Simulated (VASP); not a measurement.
# K8Ta8O23 (a cell with a defect) in VASP: single point with HSE06

Aim: the single point of K8Ta8O23 (a cell with a defect) with HSE06.

Everything below comes from runs of VASP 6.6.1. Logs are shortened: lines on timing, memory, paths and dates and some standing lists are left out, and cuts for length are marked.

## Step 1: The cell of the first run

The cell holds a defect, 39 atoms: a = 8.049 Å, b = 8.049 Å, c = 8.049 Å, α = 90.00°, β = 90.00°, γ = 90.00°.

## Step 2: Single point, HSE06

POSCAR

```
K8Ta8O23
1.0
    8.0487611800      0.0000000000      0.0000000000
    0.0000000000      8.0487611800      0.0000000000
    0.0000000000      0.0000000000      8.0487611800
K Ta O
8 8 23
Direct
    0.2362352800      0.2458504600      0.2398929100
    0.2435467500      0.2452226900      0.7652258700
    0.2344540100      0.7575829300      0.2447903700
    0.2369896500      0.7533903600      0.7649417600
    0.7445312700      0.2539817800      0.2488029400
    0.7448724500      0.2497222400      0.7645483800
    0.7481246000      0.7622937200      0.2485488400
    0.7488279900      0.7593444900      0.7633310100
   -0.0189042300      0.0141177900      0.0148501100
   -0.0233547000      0.0116193400      0.5134675700
   -0.0108565600      0.5115910200      0.0189736200
   -0.0239127200      0.5022147300      0.5118034500
    0.4841733100      0.0179395700      0.0201857200
    0.4684261300     -0.0175709600      0.5087276300
    0.4882281100      0.5193725700      0.0184962900
    0.5073253200      0.5137893900      0.5178908300
    0.0060975300      0.2434314200     -0.0148119500
    0.0003726600     -0.0173091200      0.2436287200
    0.2538152600     -0.0132863900     -0.0081897600
    0.0097686800      0.2478094500      0.4895746100
    0.0029215700     -0.0170594800      0.7413757600
    0.2436211600      0.0115837800      0.4777133700
    0.0047507800      0.7407428800     -0.0139016800
    0.0262499400      0.4936177600      0.2542982400
    0.2597769000      0.4860606400     -0.0004097500
    0.0148406700      0.7367695500      0.4897798900
    0.0290532000      0.4917782700      0.7373972800
    0.3682301500      0.3417360500      0.4975358900
    0.5047682100      0.2490453500     -0.0145875400
    0.5068914200      0.0260140300      0.2550745400
    0.7486299100     -0.0119263000     -0.0109885900
    0.5045713700      0.0261760000      0.7304912100
    0.7423862700      0.0085299600      0.4845000400
    0.5058342200      0.7531814200     -0.0161884800
    0.5311341700      0.5111021200      0.2504967200
    0.7605815500      0.4816922900     -0.0005895000
    0.4527680400      0.7474337700      0.5020694800
    0.5306217200      0.5079736600      0.7496111600
    0.7473153200      0.4830071700      0.5016735300
```

INCAR.step1

```
PREC = Accurate
ENCUT = 520
EDIFF = 1E-5
ISMEAR = 0
SIGMA = 0.01
LREAL = Auto
LASPH = True
NELM = 60
ALGO = Normal
ISIF = 2
LWAVE = True
LCHARG = False
GGA = PE
NELECT = 296.0
NBANDS = 174
LUSENCCL = False
```

INCAR.step2

```
PREC = Accurate
ENCUT = 520
EDIFF = 1E-7
ISMEAR = 0
SIGMA = 0.01
LREAL = Auto
LASPH = True
NELM = 60
ALGO = Normal
ISIF = 2
LWAVE = False
LCHARG = False
GGA = PE
LHFCALC = True
HFSCREEN = 0.2079
PRECFOCK = Fast
ISTART = 1
NELECT = 296.0
NBANDS = 174
LUSENCCL = False
```

KPOINTS

```
regular mesh
0
Gamma
  1 1 1
```

Potentials or basis: VASP PAW PBE potentials, release 64 (K_sv, Ta_pv, O).

Launch:

```console
$ cat potpaw_PBE.64/K_sv/POTCAR potpaw_PBE.64/Ta_pv/POTCAR potpaw_PBE.64/O/POTCAR > POTCAR
$ cp INCAR.step1 INCAR
$ mpirun -np 1 vasp_gam > vasp.out
$ cp INCAR.step2 INCAR
$ mpirun -np 1 vasp_gam > vasp.out
```

OUTCAR:

```text
PREC = Accurate
   ENCUT = 520
   EDIFF = 1E-7
   ISMEAR = 0
   LREAL = Auto
   LASPH = True
   NELM = 60
   ISIF = 2
   GGA = PE
   LHFCALC = True
   HFSCREEN = 0.2079
   PRECFOCK = Fast
   ISTART = 1
   NELECT = 296.0

 ion  position               nearest neighbor table
   1  0.236  0.246  0.240-  28 2.45  24 2.62  22 2.69  20 2.71  25 2.74  17 2.76  30 2.81  18 2.84
                            13 3.24   9 3.31  11 3.42  15 3.48  14 3.56  10 3.57  12 3.66
   2  0.244  0.245  0.765-  28 2.50  17 2.61  27 2.64  25 2.71  29 2.75  32 2.76  19 2.77  21 2.87
                            13 3.36   9 3.46  14 3.47  10 3.50  15 3.59  11 3.60  12 3.62  16 3.63
   3  0.234  0.758  0.245-  18 2.61  26 2.65  24 2.71  37 2.72  19 2.75  22 2.77  23 2.79  11 3.33
                            15 3.34  14 3.37  13 3.42   9 3.44  10 3.63  12 3.63  16 3.68
   4  0.237  0.753  0.765-  23 2.58  19 2.62  21 2.65  27 2.70  37 2.74  34 2.79  26 2.85  25 2.87
                            14 3.33  15 3.44  11 3.46  16 3.52  12 3.56   9 3.56  13 3.57  10 3.58
   5  0.745  0.254  0.249-  30 2.65  35 2.69  36 2.72  33 2.74  39 2.75  29 2.87  20 2.88   9 3.30
                            13 3.37  11 3.41  10 3.44  12 3.46  15 3.50  16 3.56
   6  0.745  0.250  0.765-  29 2.63  32 2.66  36 2.66  38 2.70  17 2.75  31 2.77  39 2.83  10 3.35
                             9 3.36  12 3.43  16 3.48  13 3.48  11 3.54  15 3.63
   7  0.748  0.762  0.249-  35 2.67  18 2.70  33 2.75  31 2.77  30 2.88  34 2.89   9 3.34  11 3.35
                            15 3.41  10 3.46  13 3.48  12 3.50  16 3.53  14 3.55
   8  0.749  0.759  0.763-  31 2.59  34 2.64  38 2.68  21 2.73  23 2.74  10 3.40  16 3.40  12 3.42
                             9 3.43  11 3.46  15 3.51  14 3.54  13 3.63
   9  0.981  0.014  0.015-  18 1.87  17 1.87  31 1.89  19 2.21  23 2.22  21 2.22   5 3.30   1 3.31
                             7 3.34   6 3.36   8 3.43   3 3.44   2 3.46   4 3.56
  10  0.977  0.012  0.513-  21 1.86  33 1.90  20 1.93  22 2.17  18 2.19  26 2.24   6 3.35   8 3.40
                             5 3.44   7 3.46   2 3.50   1 3.57   4 3.58   3 3.63
  11  0.989  0.512  0.019-  36 1.86  23 1.87  24 1.92  17 2.18  25 2.19  27 2.29   3 3.33   7 3.35
                             5 3.41   1 3.42   4 3.46   8 3.46   6 3.54   2 3.60
  12  0.976  0.502  0.512-  39 1.85  27 1.87  26 1.92  20 2.07  24 2.11   8 3.42   6 3.43   5 3.46
                             7 3.50   4 3.56   2 3.62   3 3.63   1 3.66
  13  0.484  0.018  0.020-  19 1.88  29 1.89  30 1.90  31 2.16  34 2.16  32 2.34   1 3.24   2 3.36
                             5 3.37   3 3.42   6 3.48   7 3.48   4 3.57   8 3.63
  14  0.468  0.982  0.509-  22 1.84  32 1.84  37 1.90  30 2.09  33 2.22   4 3.33   3 3.37   2 3.47
                             8 3.54   7 3.55   1 3.56
  15  0.488  0.519  0.018-  25 1.86  35 1.90  34 1.91  38 2.19  29 2.20  36 2.22   3 3.34   7 3.41
                             4 3.44   1 3.48   5 3.50   8 3.51   2 3.59   6 3.63
  16  0.507  0.514  0.518-  28 1.79  38 1.88  37 1.94  39 1.95  35 2.16   8 3.40   6 3.48   4 3.52
                             7 3.53   5 3.56   2 3.63   3 3.68
  17  0.006  0.243  0.985-   9 1.87  11 2.18   2 2.61   6 2.75   1 2.76
  18  0.000  0.983  0.244-   9 1.87  10 2.19   3 2.61   7 2.70   1 2.84
  19  0.254  0.987  0.992-  13 1.88   9 2.21   4 2.62   3 2.75   2 2.77
  20  0.010  0.248  0.490-  10 1.93  12 2.07   1 2.71   5 2.88
[... 234 lines left out ...]
   NKREDX  =     1    reduce k-point grid by
   NKREDY  =     1    reduce k-point grid by
   NKREDZ  =     1    reduce k-point grid by
   AEXX    =    0.2500 exact exchange contribution
   HFSCREEN=    0.2079 screening length (either q_TF or 0.3 A-1)
   HFSCREENC=   0.2079 screening length for correlation (either q_TF or 0.3 A-1)
   ENCUTFOCK=  -1.0 apply spherical cutoff to Coloumb kernel
   IVDW    =     0    specifies the selected vdW correction
   LEPSILON=     F    determine dielectric tensor
   LRPA    =     F    only Hartree local field effects (RPA)
 non-spin polarized calculation
 Gauss-broadening in eV      SIGMA  =   0.01
  energy-cutoff  :      520.00
  volume of cell :      521.42
 maximum number of plane-waves:      6975
 NGX is ok and might be reduce to    60
  NGX = 30; NGY = 30; NGZ = 30

 number of electron     295.9999976 magnetization

 Free energy of the ion-electron system (eV)
  ---------------------------------------------------
  ext. energy  EPLUGINS =         0.00000000
  ---------------------------------------------------
  free energy    TOTEN  =      -386.81003448 eV

  energy without entropy =     -386.81003448  energy(sigma->0) =     -386.81003448

 E-fermi :   0.4842     XC(G=0):  -8.6726

 val. band max:        0.4227348193   @ k =   0.0000   0.0000   0.0000
 cond. band min:       4.7729585858   @ k =   0.0000   0.0000   0.0000
 fundamental gap:      4.3502237665
 Fermi energy:         0.4842283794

 k-point     1 :       0.0000    0.0000    0.0000
  band No.  band energies     occupation
      1     -36.0877      2.00000
      2     -36.0039      2.00000
      3     -35.8077      2.00000
      4     -35.7667      2.00000
      5     -35.7553      2.00000
      6     -35.7454      2.00000
[... 152 lines left out ...]
    159       6.7919      0.00000
    160       6.9683      0.00000
 [bands above 160 left out]

------------------------ aborting loop because EDIFF is reached ----------------------------------------

  FORCE on cell =-STRESS in cart. coord.  units (eV):
  Direction    XX          YY          ZZ          XY          YZ          ZX
  --------------------------------------------------------------------------------------
  -------------------------------------------------------------------------------------
  Total       -9.4443208    -19.8198343    -20.1939471     -2.0610336      1.6740235     -3.3349140
  in kB      -29.0197848    -60.9008673    -62.0504123     -6.3329861      5.1438111    -10.2472682
  external PRESSURE =     -50.6570215 kB  Pullay stress =       0.0000000 kB

 VOLUME and BASIS-vectors are now :
 -----------------------------------------------------------------------------
  energy-cutoff  :      520.00
  volume of cell :      521.42
      direct lattice vectors                 reciprocal lattice vectors
     8.048761180  0.000000000  0.000000000     0.124242722  0.000000000  0.000000000
     0.000000000  8.048761180  0.000000000     0.000000000  0.124242722  0.000000000
     0.000000000  0.000000000  8.048761180     0.000000000  0.000000000  0.124242722

 POSITION                                       TOTAL-FORCE (eV/Angst)
 -----------------------------------------------------------------------------------
      1.90140      1.97879      1.93084        -0.006705     -0.013897      0.001334
      1.96025      1.97374      6.15912        -0.006298     -0.008490      0.012294
      1.88706      6.09760      1.97026        -0.013344      0.018149     -0.010448
      1.90747      6.06386      6.15683         0.006813      0.019915      0.009901
      5.99255      2.04424      2.00256         0.007634      0.008185     -0.017866
      5.99530      2.00995      6.15367        -0.009961      0.004036      0.009923
[... 31 lines left out ...]
      4.27085      4.08856      6.03344        -0.127643      0.041765     -0.274356
      6.01496      3.88761      4.03785         0.104695      0.112957      0.034357
 -----------------------------------------------------------------------------------
    total drift:                               -0.035015     -0.024416      0.023207

  FREE ENERGIE OF THE ION-ELECTRON SYSTEM (eV)
  ---------------------------------------------------
  free  energy   TOTEN  =      -386.8100344827 eV

  energy  without entropy=     -386.8100344827  energy(sigma->0) =     -386.81003448
```

OUTCAR.step1:

```text
PREC = Accurate
   ENCUT = 520
   EDIFF = 1E-5
   ISMEAR = 0
   LREAL = Auto
   LASPH = True
   NELM = 60
[... 491 lines left out ...]
      5.99255      2.04424      2.00256         0.005850      0.004072      0.001290
      5.99530      2.00995      6.15367         0.001246     -0.003621     -0.019400
[... 31 lines left out ...]
      4.27085      4.08856      6.03344         0.003203     -0.007162      0.117401
      6.01496      3.88761      4.03785        -0.064500     -0.012147     -0.007105
 -----------------------------------------------------------------------------------
    total drift:                               -0.009585     -0.002266     -0.002079

  FREE ENERGIE OF THE ION-ELECTRON SYSTEM (eV)
  ---------------------------------------------------
  free  energy   TOTEN  =      -321.7653601792 eV

  energy  without entropy=     -321.7653601792  energy(sigma->0) =     -321.76536018
```

OSZICAR.step1:

```text
N       E                     dE             d eps       ncg     rms          rms(c)
DAV:   1     0.383155846181E+04    0.38316E+04   -0.18498E+05   364   0.179E+03
DAV:   2     0.460539537226E+02   -0.37855E+04   -0.36152E+04   434   0.525E+02
DAV:   3    -0.374980357475E+03   -0.42103E+03   -0.41754E+03   424   0.170E+02
DAV:   4    -0.387626583272E+03   -0.12646E+02   -0.12610E+02   440   0.315E+01
DAV:   5    -0.388205722204E+03   -0.57914E+00   -0.57880E+00   600   0.501E+00    0.989E+01
DAV:   6    -0.323560728199E+03    0.64645E+02   -0.33755E+02   416   0.497E+01    0.380E+01
DAV:   7    -0.322269330934E+03    0.12914E+01   -0.26846E+01   384   0.137E+01    0.255E+01
DAV:   8    -0.321832703704E+03    0.43663E+00   -0.40806E+00   456   0.677E+00    0.546E+00
DAV:   9    -0.321762025652E+03    0.70678E-01   -0.53863E-01   464   0.218E+00    0.171E+00
DAV:  10    -0.321765052641E+03   -0.30270E-02   -0.83555E-02   488   0.826E-01    0.983E-01
DAV:  11    -0.321765357792E+03   -0.30515E-03   -0.11487E-02   464   0.389E-01    0.185E-01
DAV:  12    -0.321765272826E+03    0.84966E-04   -0.35453E-03   424   0.185E-01    0.882E-02
DAV:  13    -0.321765314661E+03   -0.41836E-04   -0.49482E-04   448   0.655E-02    0.447E-02
DAV:  14    -0.321765345568E+03   -0.30907E-04   -0.91190E-05   392   0.297E-02    0.174E-02
DAV:  15    -0.321765359211E+03   -0.13643E-04   -0.25408E-05   320   0.151E-02    0.935E-03
DAV:  16    -0.321765360179E+03   -0.96812E-06   -0.71223E-06   232   0.819E-03
   1 F= -.32176536E+03 E0= -.32176536E+03  d E =-.970542E-18
```

It took 3.1 min on 1 × NVIDIA H100 80GB with 1 thread of AMD EPYC 7R13 (Zen 3), shared host; peak memory 1.4 GiB.

What came out:

```yaml
Free_energy: -386.8100 eV
Largest_force: 0.605 eV/Å
```

Forces on the atoms (eV/Å):
```
K   -0.007 -0.014  0.001
K   -0.006 -0.008  0.012
K   -0.013  0.018 -0.010
K    0.007  0.020  0.010
K    0.008  0.008 -0.018
K   -0.010  0.004  0.010
K   -0.002 -0.010 -0.022
K    0.002 -0.005  0.014
Ta  -0.008 -0.004 -0.014
Ta   0.063  0.096  0.053
Ta  -0.052  0.027 -0.042
Ta  -0.080 -0.001  0.106
Ta  -0.056  0.150 -0.072
Ta  -0.215 -0.080  0.075
Ta  -0.025 -0.022 -0.045
Ta  -0.010 -0.238  0.149
O   -0.108 -0.241  0.176
O   -0.105  0.147 -0.238
O    0.267  0.136  0.140
O   -0.174 -0.087  0.098
O   -0.128  0.136 -0.303
O    0.316 -0.105  0.148
O   -0.092 -0.276  0.167
O   -0.178  0.074 -0.106
O    0.248  0.173  0.087
O   -0.154 -0.264  0.084
O   -0.192  0.069 -0.346
O    0.409  0.442  0.060
O   -0.069 -0.263  0.180
O   -0.126 -0.114 -0.122
O    0.199  0.137  0.144
O   -0.142 -0.146 -0.362
O    0.215 -0.044  0.118
O   -0.075 -0.175  0.189
O   -0.153  0.061 -0.195
O    0.309  0.167  0.083
O    0.160  0.078  0.029
O   -0.128  0.042 -0.274
O    0.105  0.113  0.034
```

Levels at points of the mesh, in eV from the Fermi level:
```tsv
k point	band 146	band 147	band 148	band 149	band 150	band 151
(0.00, 0.00, 0.00)	-0.20	-0.14	-0.06	4.29	4.54	4.82
```

Caveat: the k points lie up to 0.78 Å⁻¹ apart; the cell carries a net charge on a neutralising background, which shifts energy and pressure; the cell is charged against a uniform background, so pressure and absolute levels hang on convention; the PAW data sets were made with another functional, which shifts forces and pressure a little; spin-orbit coupling is left out, which moves the levels of the heavy elements.
